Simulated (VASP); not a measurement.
# Rb4Sn2Au7 (R-3m) in VASP: single point with r2SCAN

Aim: the single point of Rb4Sn2Au7 with r2SCAN.

All numbers are computed with VASP 6.6.1; they aren't measurements. Logs are shortened: lines on timing, memory, paths and dates and some standing lists are left out, and cuts for length are marked.

**1. The cell of the first run**

Symmetry: R-3m, No. 166, trigonal system. The conventional cell has a = 6.902 Å, b = 6.902 Å, c = 29.360 Å, α = 90.00°, β = 90.00°, γ = 120.00°. Within 4.8 Å of Rb (site symmetry 3m) lie 9 Au at 3.62 to 4.01 Å and 4 Rb at 3.76 to 4.17 Å and 6 Sn at 4.08 to 4.50 Å. Within 5.0 Å of Rb (site symmetry 3m) lie 12 Au at 3.65 to 4.02 Å and 4 Rb at 3.76 to 4.11 Å and 4 Sn at 3.93 to 4.93 Å. Within 3.5 Å of Sn (site symmetry 3m) lie 3 Au at 2.64 Å and 1 Sn at 2.96 Å. Within 3.7 Å of Au (site symmetry -3m) lie 6 Au at 2.78 Å. Au (site symmetry m) has 1 Sn at 2.64 Å and 3 Au at 2.78 to 2.79 Å and 2 Rb at 3.62 to 3.65 Å within 3.7 Å.

**2. Single point, r2SCAN**

File POSCAR:

```
Rb4Sn2Au7
1.0
    3.4511022610      1.9924948194      9.7866052500
   -3.4511022610      1.9924948194      9.7866052500
    0.0000000000     -3.9849896388      9.7866052500
Rb Sn Au
4 2 7
Direct
    0.8121865031      0.8121865031      0.8121865031
    0.1878134969      0.1878134969      0.1878134969
    0.6840719185      0.6840719185      0.6840719185
    0.3159280815      0.3159280815      0.3159280815
    0.4496386523      0.4496386523      0.4496386523
    0.5503613477      0.5503613477      0.5503613477
    0.0000000000      0.0000000000      0.0000000000
    0.7879313936      0.1924522946      0.7879313936
    0.7879313936      0.7879313936      0.1924522946
    0.1924522946      0.7879313936      0.7879313936
    0.2120686064      0.8075477054      0.2120686064
    0.8075477054      0.2120686064      0.2120686064
    0.2120686064      0.2120686064      0.8075477054
```

File INCAR.step1:

```
PREC = Accurate
ENCUT = 550
ISMEAR = -1
SIGMA = 0.1
LREAL = False
LASPH = True
NELM = 120
NBANDS = 82
GGA = PE
ALGO = Normal
EDIFF = 1E-5
LWAVE = True
LCHARG = False
GGA_COMPAT = False
KPAR = 4
```

File INCAR.step2:

```
PREC = Accurate
ENCUT = 550
EDIFF = 1E-6
ISMEAR = -1
SIGMA = 0.1
LREAL = False
LASPH = True
NELM = 120
ALGO = Normal
ISIF = 2
LWAVE = False
LCHARG = False
METAGGA = R2SCAN
LMIXTAU = True
NBANDS = 82
ISTART = 1
GGA_COMPAT = False
KPAR = 4
```

File KPOINTS:

```
Automatic mesh
0
Gamma
  6 6 6
```

Potentials or basis: VASP PAW PBE potentials, release 64 (Rb_sv, Sn_d, Au).

Started as:

```
cat potpaw_PBE.64/Rb_sv/POTCAR potpaw_PBE.64/Sn_d/POTCAR potpaw_PBE.64/Au/POTCAR > POTCAR
cp INCAR.step1 INCAR
mpirun -np 4 vasp_std > vasp.out
cp INCAR.step2 INCAR
mpirun -np 4 vasp_std > vasp.out
```

OUTCAR:

```text
PREC = Accurate
   ENCUT = 550
   EDIFF = 1E-6
   ISMEAR = -1
   LREAL = False
   LASPH = True
   NELM = 120
   ISIF = 2
   METAGGA = R2SCAN
   ISTART = 1

 ion  position               nearest neighbor table
   1  0.812  0.812  0.812-   8 3.62  10 3.62   9 3.62   3 3.76  13 4.01  13 4.01  11 4.01  12 4.01
                            11 4.01  12 4.01   5 4.08   5 4.08   5 4.08   2 4.17   2 4.17   2 4.17
   2  0.188  0.188  0.188-  11 3.62  12 3.62  13 3.62   4 3.76   9 4.01   9 4.01   8 4.01  10 4.01
                             8 4.01  10 4.01   6 4.08   6 4.08   6 4.08   1 4.17   1 4.17   1 4.17
   3  0.684  0.684  0.684-   8 3.65  10 3.65   9 3.65   1 3.76  13 3.89  13 3.89  11 3.89  12 3.89
                            12 3.89  11 3.89   6 3.93   7 4.02   7 4.02   7 4.02   4 4.11   4 4.11
   4  0.316  0.316  0.316-  11 3.65  12 3.65  13 3.65   2 3.76   9 3.89   9 3.89   8 3.89  10 3.89
                             8 3.89  10 3.89   5 3.93   7 4.02   7 4.02   7 4.02   3 4.11   3 4.11
   5  0.450  0.450  0.450-  11 2.64  12 2.64  13 2.64   6 2.96   4 3.93   1 4.08   1 4.08   1 4.08
                             2 4.50   2 4.50   2 4.50
   6  0.550  0.550  0.550-   8 2.64  10 2.64   9 2.64   5 2.96   3 3.93   2 4.08   2 4.08   2 4.08
                             1 4.50   1 4.50   1 4.50
   7  0.000  0.000  0.000-   8 2.78  10 2.78  11 2.78  12 2.78   9 2.78  13 2.78   3 4.02   3 4.02
                             4 4.02   4 4.02   3 4.02   4 4.02
   8  0.788  0.192  0.788-   6 2.64   7 2.78  10 2.79   9 2.79   1 3.62   3 3.65   4 3.89   4 3.89
                             2 4.01   2 4.01
   9  0.788  0.788  0.192-   6 2.64   7 2.78   8 2.79  10 2.79   1 3.62   3 3.65   4 3.89   4 3.89
                             2 4.01   2 4.01
  10  0.192  0.788  0.788-   6 2.64   7 2.78   8 2.79   9 2.79   1 3.62   3 3.65   4 3.89   4 3.89
                             2 4.01   2 4.01
  11  0.212  0.808  0.212-   5 2.64   7 2.78  12 2.79  13 2.79   2 3.62   4 3.65   3 3.89   3 3.89
                             1 4.01   1 4.01
  12  0.808  0.212  0.212-   5 2.64   7 2.78  11 2.79  13 2.79   2 3.62   4 3.65   3 3.89   3 3.89
                             1 4.01   1 4.01
  13  0.212  0.212  0.808-   5 2.64   7 2.78  11 2.79  12 2.79   2 3.62   4 3.65   3 3.89   3 3.89
                             1 4.01   1 4.01

  LATTYP: Found a trigonal (rhomboedric) cell.
 ALAT       =    10.5668247237
 COS(alpha) =     0.7866676857

  Lattice vectors:

 A1 = (   3.4511022610,   1.9924948194,   9.7866052500)
 A2 = (  -3.4511022610,   1.9924948194,   9.7866052500)
 A3 = (   0.0000000000,  -3.9849896388,   9.7866052500)

Analysis of symmetry for initial positions (statically):
=====================================================================
 Subroutine PRICEL returns:
 Original cell was already a primitive cell.

 Routine SETGRP: Setting up the symmetry group for a
 trigonal (rhombohedral) supercell.

 Subroutine GETGRP returns: Found 12 space group operations
 (whereof 12 operations were pure point group operations)
 out of a pool of 12 trial point group operations.

The static configuration has the point symmetry D_3d.

Analysis of symmetry for dynamics (positions and initial velocities):
=====================================================================
 Subroutine PRICEL returns:
 Original cell was already a primitive cell.

 Routine SETGRP: Setting up the symmetry group for a
 trigonal (rhombohedral) supercell.

 Subroutine GETGRP returns: Found 12 space group operations
 (whereof 12 operations were pure point group operations)
 out of a pool of 12 trial point group operations.

The dynamic configuration has the point symmetry D_3d.

 Subroutine INISYM returns: Found 12 space group operations
 (whereof 12 operations are pure point group operations),
 and found     1 'primitive' translations

----------------------------------------------------------------------------------------

                                     Primitive cell

  volume of cell :     403.7740

  direct lattice vectors                    reciprocal lattice vectors
     3.451102261  1.992494819  9.786605250     0.144881247  0.083647227  0.034060159
    -3.451102261  1.992494819  9.786605250    -0.144881247  0.083647227  0.034060159
     0.000000000 -3.984989639  9.786605250     0.000000000 -0.167294454  0.034060159

  length of vectors
    10.566824724 10.566824724 10.566824724     0.170726474  0.170726474  0.170726474

  position of ions in fractional coordinates (direct lattice)
     0.812186503  0.812186503  0.812186503
[... 45 lines left out ...]
     0.028454412  0.028454412  0.028454412

  Shift w.r.t. Gamma in fractional coordinates (k-lattice)
     0.000000000  0.000000000  0.000000000

 Subroutine IBZKPT returns following result:
 ===========================================

 Found     32 irreducible k-points:

 Following reciprocal coordinates:
            Coordinates               Weight
  0.000000  0.000000  0.000000      1.000000
  0.166667 -0.000000 -0.000000      6.000000
  0.333333  0.000000  0.000000      6.000000
  0.500000  0.000000 -0.000000      3.000000
  0.166667  0.166667 -0.000000      6.000000
  0.333333  0.166667 -0.000000     12.000000
[... 16 lines left out ...]
  0.500000  0.500000  0.166667      6.000000
 -0.333333  0.500000  0.166667     12.000000
 [... further k-points ...]
   k-points           NKPTS =     32   k-points in BZ     NKDIM =     32   number of bands    NBANDS=     82
   number of dos      NEDOS =    301   number of ions     NIONS =     13
   total plane-waves  NPLWV = 592704
   dimension x,y,z NGX =    84 NGY =   84 NGZ =   84
   dimension x,y,z NGXF=   168 NGYF=  168 NGZF=  168
   ions per type =               4   2   7
   NGX,Y,Z   is equivalent  to a cutoff of  13.22, 13.22, 13.22 a.u.
   NGXF,Y,Z  is equivalent  to a cutoff of  26.43, 26.43, 26.43 a.u.
 SYSTEM =  unknown system
   PREC   = accura    normal or accurate (medium, high low for compatibility)
   ISTART =      1    job   : 0-new  1-cont  2-samecut
   ICHARG =      0    charge: 1-file 2-atom 10-const
   ISPIN  =      1    spin polarized calculation?
   LNONCOLLINEAR =      F non collinear calculations
   LSORBIT =      F    spin-orbit coupling
   LASPH  =      T    aspherical Exc in radial PAW
   ENCUT  =  550.0 eV  40.42 Ry    6.36 a.u.  20.21 20.21 20.21*2*pi/ulx,y,z
   NELM   =    120;   NELMIN=  2; NELMDL=  0     # of ELM steps
   EDIFF  = 0.1E-05   stopping-criterion for ELM
   LREAL  =      F    real-space projection
   EDIFFG = 0.1E-04   stopping-criterion for IOM
   NSW    =      0    number of steps for IOM
   IBRION =     -1    ionic relax: 0-MD 1-quasi-New 2-CG
   NFREE  =      0    steps in history (QN), initial steepest desc. (CG)
   ISIF   =      2    stress and relaxation
   ISYM   =      2    0-nonsym 1-usesym 2-fastsym
   POTIM  = 0.5000    time-step for ionic-motion
   TEBEG  =    0.0;   TEEND  =   0.0 temperature during run
   PSTRESS=    0.0 pullay stress
   NELECT =     141.0000    total number of electrons
   NUPDOWN=      -1.0000    fix difference up-down
   EMIN   =  10.00;   EMAX   =-10.00  energy-range for DOS
   EFERMI =   0.00;   METHOD = LEGACY
   ISMEAR =    -1;   SIGMA  =   0.10  broadening in eV -4-tet -1-fermi 0-gaus
   EFERMI_NEDOS =   21; number of points for ismear=-14 and -15
   IALGO  =     38    algorithm
   IMIX   =      4    mixing-type and parameters
     AMIX     =   0.40;   BMIX     =  1.00
     AMIX_MAG =   1.60;   BMIX_MAG =  1.00
  volume/ion in A,a.u.               =      31.06       209.60
  Fermi-wavevector in a.u.,A,eV,Ry     =   1.152838  2.178549 18.082636  1.329036
  Thomas-Fermi vector in A             =   2.289487
   LORBIT       =      0    0 simple, 1 ext, 2 COOP (PROOUT), +10 PAW based schemes
   METAGGA = R2SCAN    functional components
   LHFCALC =     F    Hartree Fock is set to
   AEXX    =    0.0000 exact exchange contribution
   IVDW    =     0    specifies the selected vdW correction
   LEPSILON=     F    determine dielectric tensor
   LRPA    =     F    only Hartree local field effects (RPA)
 non-spin polarized calculation
  energy-cutoff  :      550.00
  volume of cell :      403.77
 maximum number of plane-waves:     11845
 NGX is ok and might be reduce to    84
   NGX = 41   NGY = 41   NGZ = 41

 number of electron     141.0000001 magnetization

 Free energy of the ion-electron system (eV)
  ---------------------------------------------------
  ext. energy  EPLUGINS =         0.00000000
  ---------------------------------------------------
  free energy    TOTEN  =      -464.46938611 eV

  energy without entropy =     -464.35511053  energy(sigma->0) =     -464.41224832

 E-fermi :   4.0303     XC(G=0):  -9.5543

 val. band max:        4.0211157688   @ k =   0.5000   0.3333   0.1667
 cond. band min:       4.0318882126   @ k =   0.3333   0.3333   0.0000
 fundamental gap:      0.0107724438
 Fermi energy:         4.0303006125

 k-point     1 :       0.0000    0.0000    0.0000
  band No.  band energies     occupation
      1     -25.2428      2.00000
      2     -25.2187      2.00000
      3     -25.1135      2.00000
      4     -25.0849      2.00000
      5     -18.0727      2.00000
      6     -18.0007      2.00000
[... 2029 lines left out ...]
     81       7.7344      0.00000
     82       7.8547      0.00000

 [... further k-points ...]

------------------------ aborting loop because EDIFF is reached ----------------------------------------

  FORCE on cell =-STRESS in cart. coord.  units (eV):
  Direction    XX          YY          ZZ          XY          YZ          ZX
  --------------------------------------------------------------------------------------
  -------------------------------------------------------------------------------------
  Total       -1.7388011     -1.7388011     -1.9301099      0.0000000      0.0000000      0.0000000
  in kB       -6.8995717     -6.8995717     -7.6586860      0.0000000      0.0000000      0.0000000
  external PRESSURE =      -7.1526098 kB  Pullay stress =       0.0000000 kB

 VOLUME and BASIS-vectors are now :
 -----------------------------------------------------------------------------
  energy-cutoff  :      550.00
  volume of cell :      403.77
      direct lattice vectors                 reciprocal lattice vectors
     3.451102261  1.992494819  9.786605250     0.144881247  0.083647227  0.034060159
    -3.451102261  1.992494819  9.786605250    -0.144881247  0.083647227  0.034060159
     0.000000000 -3.984989639  9.786605250     0.000000000 -0.167294454  0.034060159

 POSITION                                       TOTAL-FORCE (eV/Angst)
 -----------------------------------------------------------------------------------
      0.00000      0.00000     23.84565         0.000000     -0.000000      0.006267
      0.00000      0.00000      5.51417         0.000000     -0.000000     -0.006267
      0.00000      0.00000     20.08423         0.000000     -0.000000     -0.005340
      0.00000      0.00000      9.27559         0.000000     -0.000000      0.005340
      0.00000      0.00000     13.20131         0.000000     -0.000000      0.012321
      0.00000      0.00000     16.15851         0.000000     -0.000000     -0.012321
      0.00000      0.00000      0.00000         0.000000     -0.000000     -0.000000
      2.05506     -1.18649     17.30580        -0.004087      0.002360     -0.003339
      0.00000      2.37298     17.30580         0.000000     -0.004720     -0.003339
     -2.05506     -1.18649     17.30580         0.004087      0.002360     -0.003339
     -2.05506      1.18649     12.05401         0.004087     -0.002360      0.003339
      2.05506      1.18649     12.05401        -0.004087     -0.002360      0.003339
      0.00000     -2.37298     12.05401         0.000000      0.004720      0.003339
 -----------------------------------------------------------------------------------
    total drift:                               -0.000000     -0.000000      0.000000

  FREE ENERGIE OF THE ION-ELECTRON SYSTEM (eV)
  ---------------------------------------------------
  free  energy   TOTEN  =      -464.4693861102 eV

  energy  without entropy=     -464.3551105277  energy(sigma->0) =     -464.41224832
```

It took 44 min on 4 MPI ranks of Intel Xeon 6975P-C (Granite Rapids), shared host; peak memory 1.9 GiB.

What came out:

| Quantity | Value |
| --- | --- |
| Free energy | -464.4694 eV |
| Pressure | -0.7 GPa |
| Largest force | 0.012 eV/Å |
| Band gap on the k mesh | zero (an odd number of electrons rules out a gap without spin polarisation) |

Forces in eV/Å, atoms in the order of the input:
```
Rb   0.000  0.000  0.006
Rb   0.000  0.000 -0.006
Rb   0.000  0.000 -0.005
Rb   0.000  0.000  0.005
Sn   0.000  0.000  0.012
Sn   0.000  0.000 -0.012
Au   0.000  0.000  0.000
Au  -0.004  0.002 -0.003
Au   0.000 -0.005 -0.003
Au   0.004  0.002 -0.003
Au   0.004 -0.002  0.003
Au  -0.004 -0.002  0.003
Au   0.000  0.005  0.003
```

Levels at points of the mesh, in eV from the Fermi level:
```csv
k point,band 67,band 68,band 69,band 70,band 71,band 72,band 73,band 74,band 75,band 76
"(0.00, 0.00, 0.00)",-2.09,-1.62,-1.62,-1.57,-0.34,-0.20,-0.20,0.88,1.05,1.05
"(0.50, 0.00, 0.00)",-2.54,-2.23,-2.12,-0.56,0.47,0.94,1.36,1.60,1.91,1.98
"(0.50, 0.50, 0.00)",-2.01,-1.98,-1.73,-1.51,-0.17,0.01,0.67,1.52,2.57,2.84
"(0.50, 0.50, 0.50)",-2.03,-1.77,-1.77,-1.63,-0.27,0.26,0.26,0.81,0.81,1.42
```

Caveat: the PAW data sets were made with another functional, which shifts forces and pressure a little; spin-orbit coupling is left out, which moves the levels of the heavy elements.
